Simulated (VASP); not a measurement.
# GaFe3 (Fm-3m) in VASP: notebook, part 2 of 2

VASP 6.6.1.

## Step 4: Single point, PBEsol (11.12 Å³/atom)

This run uses another cell than the first one, of 11.12 Å³/atom.

INCAR reads:

```
SYSTEM = GaFe3
  ALGO = Normal
  EDIFF = 1E-6
  ENCUT = 520
  GGA = PS
  ISIF = 2
  ISMEAR = -1
  LASPH = .True.
  LCHARG = .False.
  LREAL = .False.
  LWAVE = .False.
  NBANDS = 26
  NELM = 100
  PREC = Accurate
  SIGMA = 0.03
```

KPOINTS reads:

```
k-points
0
Gamma
  8 8 8
  0 0 0
```

POSCAR reads:

```
GaFe3
1.0
    0.0000000000      2.8123320144      2.8123320144
    2.8123320144      0.0000000000      2.8123320144
    2.8123320144      2.8123320144      0.0000000000
Ga Fe
1 3
Direct
    0.0000000000      0.0000000000      0.0000000000
    0.5000000000      0.5000000000      0.5000000000
    0.7500000000      0.7500000000      0.7500000000
    0.2500000000      0.2500000000      0.2500000000
```

Potentials or basis: VASP PAW PBE potentials, release 64 (Ga_d, Fe).

The run is started by

```console
> cat potpaw_PBE.64/Ga_d/POTCAR potpaw_PBE.64/Fe/POTCAR > POTCAR
> mpirun -np 1 vasp_std > vasp.out
```

OUTCAR:

```text
SYSTEM = GaFe3
   EDIFF = 1E-6
   ENCUT = 520
   GGA = PS
   ISIF = 2
   ISMEAR = -1
   LASPH = .True.
   LREAL = .False.
   NELM = 100
   PREC = Accurate

 ion  position               nearest neighbor table
   1  0.000  0.000  0.000-   3 2.44   3 2.44   3 2.44   3 2.44   4 2.44   4 2.44   4 2.44   4 2.44
                             2 2.81   2 2.81   2 2.81   2 2.81   2 2.81   2 2.81
   2  0.500  0.500  0.500-   4 2.44   4 2.44   4 2.44   3 2.44   4 2.44   3 2.44   3 2.44   3 2.44
                             1 2.81   1 2.81   1 2.81   1 2.81   1 2.81   1 2.81
   3  0.750  0.750  0.750-   2 2.44   2 2.44   2 2.44   1 2.44   2 2.44   1 2.44   1 2.44   1 2.44
                             4 2.81   4 2.81   4 2.81   4 2.81   4 2.81   4 2.81
   4  0.250  0.250  0.250-   1 2.44   1 2.44   1 2.44   1 2.44   2 2.44   2 2.44   2 2.44   2 2.44
                             3 2.81   3 2.81   3 2.81   3 2.81   3 2.81   3 2.81

  LATTYP: Found a face centered cubic cell.
 ALAT       =     5.6246640288

  Lattice vectors:

 A1 = (   0.0000000000,   2.8123320144,   2.8123320144)
 A2 = (   2.8123320144,   0.0000000000,   2.8123320144)
 A3 = (   2.8123320144,   2.8123320144,   0.0000000000)

Analysis of symmetry for initial positions (statically):
=====================================================================
 Subroutine PRICEL returns:
 Original cell was already a primitive cell.

 Routine SETGRP: Setting up the symmetry group for a
 face centered cubic supercell.

 Subroutine GETGRP returns: Found 48 space group operations
 (whereof 48 operations were pure point group operations)
 out of a pool of 48 trial point group operations.

The static configuration has the point symmetry O_h .

Analysis of symmetry for dynamics (positions and initial velocities):
=====================================================================
 Subroutine PRICEL returns:
 Original cell was already a primitive cell.

 Routine SETGRP: Setting up the symmetry group for a
 face centered cubic supercell.

 Subroutine GETGRP returns: Found 48 space group operations
 (whereof 48 operations were pure point group operations)
[... 127 lines left out ...]
  volume/ion in A,a.u.               =      11.12        75.05
  Fermi-wavevector in a.u.,A,eV,Ry     =   1.539568  2.909361 32.249467  2.370269
  Thomas-Fermi vector in A             =   2.645777
   LORBIT       =      0    0 simple, 1 ext, 2 COOP (PROOUT), +10 PAW based schemes
   GGA     = PS    functional components
   LHFCALC =     F    Hartree Fock is set to
   AEXX    =    0.0000 exact exchange contribution
   IVDW    =     0    specifies the selected vdW correction
   LEPSILON=     F    determine dielectric tensor
   LRPA    =     F    only Hartree local field effects (RPA)
 non-spin polarized calculation
  energy-cutoff  :      520.00
  volume of cell :       44.49
 maximum number of plane-waves:      1243
 NGX is ok and might be reduce to    30
   NGX = 15   NGY = 15   NGZ = 15

 number of electron      36.9999987 magnetization

 Free energy of the ion-electron system (eV)
  ---------------------------------------------------
  ext. energy  EPLUGINS =         0.00000000
  ---------------------------------------------------
  free energy    TOTEN  =       -29.69222679 eV

  energy without entropy =      -29.66244631  energy(sigma->0) =      -29.67733655

 E-fermi :   7.1466     XC(G=0): -13.5957

 val. band max:        7.1401901320   @ k =   0.5000   0.0000   0.0000
 cond. band min:       7.1501078931   @ k =   0.3750   0.0000   0.0000
 fundamental gap:      0.0099177611
 Fermi energy:         7.1465736694

 k-point     1 :       0.0000    0.0000    0.0000
  band No.  band energies     occupation
      1      -7.2795      2.00000
      2      -7.2795      2.00000
      3      -7.2795      2.00000
      4      -7.2363      2.00000
      5      -7.2363      2.00000
      6      -3.5701      2.00000
[... 685 lines left out ...]
     25      13.6171      0.00000
     26      14.6088      0.00000

 [... further k-points ...]

------------------------ aborting loop because EDIFF is reached ----------------------------------------

  FORCE on cell =-STRESS in cart. coord.  units (eV):
  Direction    XX          YY          ZZ          XY          YZ          ZX
  --------------------------------------------------------------------------------------
  -------------------------------------------------------------------------------------
  Total       -2.0553703     -2.0553703     -2.0553703     -0.0000000     -0.0000000     -0.0000000
  in kB      -74.0237159    -74.0237159    -74.0237159     -0.0000000     -0.0000000     -0.0000000
  external PRESSURE =     -74.0237159 kB  Pullay stress =       0.0000000 kB

 VOLUME and BASIS-vectors are now :
 -----------------------------------------------------------------------------
  energy-cutoff  :      520.00
  volume of cell :       44.49
      direct lattice vectors                 reciprocal lattice vectors
     0.000000000  2.812332014  2.812332014    -0.177788397  0.177788397  0.177788397
     2.812332014  0.000000000  2.812332014     0.177788397 -0.177788397  0.177788397
     2.812332014  2.812332014  0.000000000     0.177788397  0.177788397 -0.177788397

 POSITION                                       TOTAL-FORCE (eV/Angst)
 -----------------------------------------------------------------------------------
      0.00000      0.00000      0.00000        -0.000000      0.000000     -0.000000
      2.81233      2.81233      2.81233        -0.000000      0.000000     -0.000000
      4.21850      4.21850      4.21850        -0.000000     -0.000000     -0.000000
      1.40617      1.40617      1.40617         0.000000      0.000000      0.000000
 -----------------------------------------------------------------------------------
    total drift:                                0.000000     -0.000000     -0.000000

  FREE ENERGIE OF THE ION-ELECTRON SYSTEM (eV)
  ---------------------------------------------------
  free  energy   TOTEN  =       -29.6922267889 eV

  energy  without entropy=      -29.6624463096  energy(sigma->0) =      -29.67733655
```

OSZICAR:

```text
N       E                     dE             d eps       ncg     rms          rms(c)
DAV:   1     0.250653694276E+03    0.25065E+03   -0.16487E+04  1660   0.231E+03
DAV:   2    -0.108971149901E+02   -0.26155E+03   -0.25073E+03  1508   0.432E+02
DAV:   3    -0.340392034670E+02   -0.23142E+02   -0.22081E+02  1562   0.140E+02
DAV:   4    -0.346613281325E+02   -0.62212E+00   -0.61727E+00  1766   0.251E+01
DAV:   5    -0.346752994536E+02   -0.13971E-01   -0.13957E-01  1864   0.368E+00    0.212E+01
DAV:   6    -0.312491032069E+02    0.34262E+01   -0.44017E+01  1814   0.872E+01    0.867E+00
DAV:   7    -0.297611479169E+02    0.14880E+01   -0.83750E+00  1638   0.452E+01    0.243E+00
DAV:   8    -0.298938006451E+02   -0.13265E+00   -0.11324E+00  2186   0.133E+01    0.634E+00
DAV:   9    -0.297094282847E+02    0.18437E+00   -0.61158E-01  1966   0.106E+01    0.877E-01
DAV:  10    -0.296934753328E+02    0.15953E-01   -0.40684E-02  1930   0.257E+00    0.334E-01
DAV:  11    -0.296922170806E+02    0.12583E-02   -0.40878E-03  1682   0.891E-01    0.821E-02
DAV:  12    -0.296922326153E+02   -0.15535E-04   -0.45084E-04  1696   0.243E-01    0.338E-02
DAV:  13    -0.296922275642E+02    0.50512E-05   -0.56834E-05  1720   0.106E-01    0.147E-02
DAV:  14    -0.296922267889E+02    0.77531E-06   -0.58569E-06  1690   0.374E-02
   1 F= -.29692227E+02 E0= -.29677337E+02  d E =-.297805E-01
```

stdout:

```text
POSCAR found type information on POSCAR GaFe
 POSCAR found :  2 types and       4 ions
 scaLAPACK will be used
 -----------------------------------------------------------------------------
|                                                                             |
|                                                                             |
|     You enforced a specific xc type in the INCAR file but a different       |
|     I HOPE YOU KNOW WHAT YOU ARE DOING!                                     |
|                                                                             |
 -----------------------------------------------------------------------------

 LDA part: xc-table for (Slater+PW92), standard interpolation
 POSCAR, INCAR and KPOINTS ok, starting setup
 FFT: planning ... GRIDC
 FFT: planning ... GRID_SOFT
 FFT: planning ... GRID
 WAVECAR not read
 entering main loop
```

Run time: 39 s. Hardware: 1 thread of Intel Xeon Platinum 8259CL at 2.50GHz (Skylake/Cascade Lake), shared host; peak memory 0.18 GiB.

Results:

* Free energy: -29.6922 eV
* Pressure: -7.4 GPa
* Band gap on the k mesh: zero (an odd number of electrons rules out a gap without spin polarisation)

Levels at points of the mesh, in eV from the Fermi level:
```tsv
k point	band 14	band 15	band 16	band 17	band 18	band 19	band 20	band 21	band 22	band 23
(0.00, 0.00, 0.00)	-2.23	0.03	0.03	0.03	0.08	0.08	0.31	0.31	5.53	6.05
(0.50, 0.00, 0.00)	-1.89	-1.09	-1.09	-0.93	-0.01	-0.01	0.16	0.16	0.56	5.27
(0.50, 0.50, 0.00)	-1.87	-1.15	-0.87	-0.87	-0.29	-0.12	-0.01	0.26	0.51	0.51
```

Caveat: the cell stands under tension; the PAW data sets were made with another functional, which shifts forces and pressure a little; the run has no spin polarisation.

## Step 5: Single point, PBEsol (11.12 Å³/atom)

This run uses another cell than the first one, of 11.12 Å³/atom.

INCAR reads:

```
PREC = Accurate
ENCUT = 520
EDIFF = 1E-7
ISMEAR = -1
SIGMA = 0.03
LREAL = F
LASPH = T
NELM = 100
ALGO = Normal
ISIF = 2
LWAVE = F
LCHARG = T
GGA = PS
LELF = T
LVHAR = T
NBANDS = 26
```

KPOINTS reads:

```
Automatic mesh
0
Gamma
  8 8 8
```

POSCAR is that of step 4.

Potentials or basis: VASP PAW PBE potentials, release 64 (Ga_d, Fe).

The run is started by

```console
> cat potpaw_PBE.64/Ga_d/POTCAR potpaw_PBE.64/Fe/POTCAR > POTCAR
> mpirun -np 1 vasp_std > vasp.out
```

OUTCAR:

```text
PREC = Accurate
   ENCUT = 520
   EDIFF = 1E-7
   ISMEAR = -1
   LREAL = F
   LASPH = T
   NELM = 100
   ISIF = 2
   GGA = PS

 ion  position               nearest neighbor table
   1  0.000  0.000  0.000-   3 2.44   3 2.44   3 2.44   3 2.44   4 2.44   4 2.44   4 2.44   4 2.44
                             2 2.81   2 2.81   2 2.81   2 2.81   2 2.81   2 2.81
   2  0.500  0.500  0.500-   4 2.44   4 2.44   4 2.44   3 2.44   4 2.44   3 2.44   3 2.44   3 2.44
                             1 2.81   1 2.81   1 2.81   1 2.81   1 2.81   1 2.81
   3  0.750  0.750  0.750-   2 2.44   2 2.44   2 2.44   1 2.44   2 2.44   1 2.44   1 2.44   1 2.44
                             4 2.81   4 2.81   4 2.81   4 2.81   4 2.81   4 2.81
   4  0.250  0.250  0.250-   1 2.44   1 2.44   1 2.44   1 2.44   2 2.44   2 2.44   2 2.44   2 2.44
                             3 2.81   3 2.81   3 2.81   3 2.81   3 2.81   3 2.81

  LATTYP: Found a face centered cubic cell.
 ALAT       =     5.6246640288

  Lattice vectors:

 A1 = (   0.0000000000,   2.8123320144,   2.8123320144)
 A2 = (   2.8123320144,   0.0000000000,   2.8123320144)
 A3 = (   2.8123320144,   2.8123320144,   0.0000000000)

Analysis of symmetry for initial positions (statically):
=====================================================================
 Subroutine PRICEL returns:
 Original cell was already a primitive cell.

 Routine SETGRP: Setting up the symmetry group for a
 face centered cubic supercell.

 Subroutine GETGRP returns: Found 48 space group operations
 (whereof 48 operations were pure point group operations)
 out of a pool of 48 trial point group operations.

The static configuration has the point symmetry O_h .

Analysis of symmetry for dynamics (positions and initial velocities):
=====================================================================
 Subroutine PRICEL returns:
 Original cell was already a primitive cell.

 Routine SETGRP: Setting up the symmetry group for a
 face centered cubic supercell.

 Subroutine GETGRP returns: Found 48 space group operations
 (whereof 48 operations were pure point group operations)
 out of a pool of 48 trial point group operations.
[... 127 lines left out ...]
  Fermi-wavevector in a.u.,A,eV,Ry     =   1.539568  2.909361 32.249467  2.370269
  Thomas-Fermi vector in A             =   2.645777
   LORBIT       =      0    0 simple, 1 ext, 2 COOP (PROOUT), +10 PAW based schemes
   GGA     = PS    functional components
   LHFCALC =     F    Hartree Fock is set to
   AEXX    =    0.0000 exact exchange contribution
   IVDW    =     0    specifies the selected vdW correction
   LEPSILON=     F    determine dielectric tensor
   LRPA    =     F    only Hartree local field effects (RPA)
 non-spin polarized calculation
  energy-cutoff  :      520.00
  volume of cell :       44.49
 maximum number of plane-waves:      1243
 NGX is ok and might be reduce to    30
   NGX = 15   NGY = 15   NGZ = 15

 number of electron      36.9999987 magnetization

 Free energy of the ion-electron system (eV)
  ---------------------------------------------------
  ext. energy  EPLUGINS =         0.00000000
  ---------------------------------------------------
  free energy    TOTEN  =       -29.69222648 eV

  energy without entropy =      -29.66244524  energy(sigma->0) =      -29.67733586

 E-fermi :   7.1466     XC(G=0): -13.5957

 val. band max:        7.1402235190   @ k =   0.5000   0.0000   0.0000
 cond. band min:       7.1501464711   @ k =   0.3750   0.0000   0.0000
 fundamental gap:      0.0099229520
 Fermi energy:         7.1466188458

 k-point     1 :       0.0000    0.0000    0.0000
  band No.  band energies     occupation
      1      -7.2796      2.00000
      2      -7.2796      2.00000
      3      -7.2796      2.00000
      4      -7.2365      2.00000
      5      -7.2365      2.00000
      6      -3.5702      2.00000
[... 685 lines left out ...]
     25      13.6171      0.00000
     26      14.6088      0.00000

 [... further k-points ...]

------------------------ aborting loop because EDIFF is reached ----------------------------------------

  FORCE on cell =-STRESS in cart. coord.  units (eV):
  Direction    XX          YY          ZZ          XY          YZ          ZX
  --------------------------------------------------------------------------------------
  -------------------------------------------------------------------------------------
  Total       -2.0466766     -2.0466766     -2.0466766     -0.0000000      0.0000000     -0.0000000
  in kB      -73.7106149    -73.7106149    -73.7106149     -0.0000000      0.0000000     -0.0000000
  external PRESSURE =     -73.7106149 kB  Pullay stress =       0.0000000 kB

 VOLUME and BASIS-vectors are now :
 -----------------------------------------------------------------------------
  energy-cutoff  :      520.00
  volume of cell :       44.49
      direct lattice vectors                 reciprocal lattice vectors
     0.000000000  2.812332014  2.812332014    -0.177788397  0.177788397  0.177788397
     2.812332014  0.000000000  2.812332014     0.177788397 -0.177788397  0.177788397
     2.812332014  2.812332014  0.000000000     0.177788397  0.177788397 -0.177788397

 POSITION                                       TOTAL-FORCE (eV/Angst)
 -----------------------------------------------------------------------------------
      0.00000      0.00000      0.00000         0.000000      0.000000     -0.000000
      2.81233      2.81233      2.81233         0.000000      0.000000     -0.000000
      4.21850      4.21850      4.21850        -0.000000     -0.000000     -0.000000
      1.40617      1.40617      1.40617         0.000000      0.000000      0.000000
 -----------------------------------------------------------------------------------
    total drift:                                0.000000     -0.000000     -0.000000

  FREE ENERGIE OF THE ION-ELECTRON SYSTEM (eV)
  ---------------------------------------------------
  free  energy   TOTEN  =       -29.6922264756 eV

  energy  without entropy=      -29.6624452416  energy(sigma->0) =      -29.67733586
```

OSZICAR:

```text
N       E                     dE             d eps       ncg     rms          rms(c)
DAV:   1     0.250653694276E+03    0.25065E+03   -0.16487E+04  1660   0.231E+03
DAV:   2    -0.108971149901E+02   -0.26155E+03   -0.25073E+03  1508   0.432E+02
DAV:   3    -0.340392034670E+02   -0.23142E+02   -0.22081E+02  1562   0.140E+02
DAV:   4    -0.346613281325E+02   -0.62212E+00   -0.61727E+00  1766   0.251E+01
DAV:   5    -0.346752994536E+02   -0.13971E-01   -0.13957E-01  1864   0.368E+00    0.212E+01
DAV:   6    -0.312491032069E+02    0.34262E+01   -0.44017E+01  1814   0.872E+01    0.867E+00
DAV:   7    -0.297611479169E+02    0.14880E+01   -0.83750E+00  1638   0.452E+01    0.243E+00
DAV:   8    -0.298938006451E+02   -0.13265E+00   -0.11324E+00  2186   0.133E+01    0.634E+00
DAV:   9    -0.297094282847E+02    0.18437E+00   -0.61158E-01  1966   0.106E+01    0.877E-01
DAV:  10    -0.296934753328E+02    0.15953E-01   -0.40684E-02  1930   0.257E+00    0.334E-01
DAV:  11    -0.296922170806E+02    0.12583E-02   -0.40878E-03  1682   0.891E-01    0.821E-02
DAV:  12    -0.296922326153E+02   -0.15535E-04   -0.45084E-04  1696   0.243E-01    0.338E-02
DAV:  13    -0.296922275642E+02    0.50512E-05   -0.56834E-05  1720   0.106E-01    0.147E-02
DAV:  14    -0.296922267905E+02    0.77368E-06   -0.58743E-06  1746   0.374E-02    0.244E-03
DAV:  15    -0.296922264171E+02    0.37338E-06   -0.59989E-07  1854   0.620E-03    0.993E-04
DAV:  16    -0.296922264756E+02   -0.58518E-07   -0.23620E-08   852   0.226E-03
   1 F= -.29692226E+02 E0= -.29677336E+02  d E =-.297812E-01
```

It took 44 s on 1 thread of Intel Xeon Platinum 8259CL at 2.50GHz (Skylake/Cascade Lake), shared host; peak memory 0.18 GiB.

Results:

| Item | Value |
| --- | --- |
| Free energy | -29.6922 eV |
| Pressure | -7.4 GPa |
| Band gap on the k mesh | zero (an odd number of electrons rules out a gap without spin polarisation) |

Caveat: the cell stands under tension; the PAW data sets were made with another functional, which shifts forces and pressure a little; the run has no spin polarisation.

## Step 6: Single point, PBEsol (11.61 Å³/atom)

This run uses another cell than the first one, of 11.61 Å³/atom.

INCAR reads:

```
PREC = Accurate
ENCUT = 520
EDIFF = 1E-7
ISMEAR = -1
SIGMA = 0.03
LREAL = False
LASPH = True
NELM = 100
ALGO = Normal
ISIF = 2
LWAVE = False
LCHARG = False
GGA = PS
NBANDS = 26
```

KPOINTS is that of step 5.

POSCAR reads:

```
GaFe3
1.0
    0.0000000000      2.8525136147      2.8525136147
    2.8525136147      0.0000000000      2.8525136147
    2.8525136147      2.8525136147      0.0000000000
Ga Fe
1 3
Direct
    0.0000000000      0.0000000000      0.0000000000
    0.5000000000      0.5000000000      0.5000000000
    0.7500000000      0.7500000000      0.7500000000
    0.2500000000      0.2500000000      0.2500000000
```

Potentials or basis: VASP PAW PBE potentials, release 64 (Ga_d, Fe).

The run is started by

```console
> cat potpaw_PBE.64/Ga_d/POTCAR potpaw_PBE.64/Fe/POTCAR > POTCAR
> mpirun -np 1 vasp_std > vasp.out
```

Run time: 46 s. Hardware: 1 thread of Intel Xeon Platinum 8259CL at 2.50GHz (Skylake/Cascade Lake), shared host; peak memory 0.18 GiB.

It converged, with:

```yaml
Free_energy: -29.5510 eV
Pressure: -15.7 GPa
Band_gap_on_the_k_mesh: zero (an odd number of electrons rules out a gap without spin polarisation)
```

Levels at points of the mesh, in eV from the Fermi level:
| k point | band 14 | band 15 | band 16 | band 17 | band 18 | band 19 | band 20 | band 21 | band 22 | band 23 |
| --- | --- | --- | --- | --- | --- | --- | --- | --- | --- | --- |
| (0.00, 0.00, 0.00) | -2.11 | 0.03 | 0.03 | 0.03 | 0.08 | 0.08 | 0.28 | 0.28 | 5.13 | 5.83 |
| (0.50, 0.00, 0.00) | -1.78 | -1.03 | -1.03 | -0.89 | 0.00 | 0.00 | 0.15 | 0.15 | 0.53 | 5.06 |
| (0.50, 0.50, 0.00) | -1.77 | -1.07 | -0.82 | -0.82 | -0.27 | -0.12 | -0.02 | 0.24 | 0.47 | 0.47 |

Caveat: the cell stands under tension; the PAW data sets were made with another functional, which shifts forces and pressure a little; the run has no spin polarisation. Spin polarisation is off, so any magnetic state and its effect on volume and gap are missing.

## Step 7: Overview

| cell | gap on the mesh (eV) | pressure (GPa) |
| --- | --- | --- |
| a = 3.796 Å, angles 60.0°, 4 atoms | none | 35.0 |
| a = 3.889 Å, angles 60.0°, 4 atoms | none | 9.8 |
| a = 3.977 Å, angles 60.0°, 4 atoms | none | -7.4 |
| a = 4.034 Å, angles 60.0°, 4 atoms | none | -15.7 |

Alike in all rows: task single point; level PBEsol; potentials or basis VASP PAW PBE potentials, release 64 (Ga_d, Fe); no spin polarisation; k mesh 8 × 8 × 8; cutoff (eV) 520; smearing fermi-dirac 0.03 eV.

Caveats: the PAW data sets were made with another functional, which shifts forces and pressure a little; the run has no spin polarisation; the cell stands under pressure (at least some runs); the cell stands under tension (at least some runs).

Absolute energies hang on the potentials; compare differences alone.
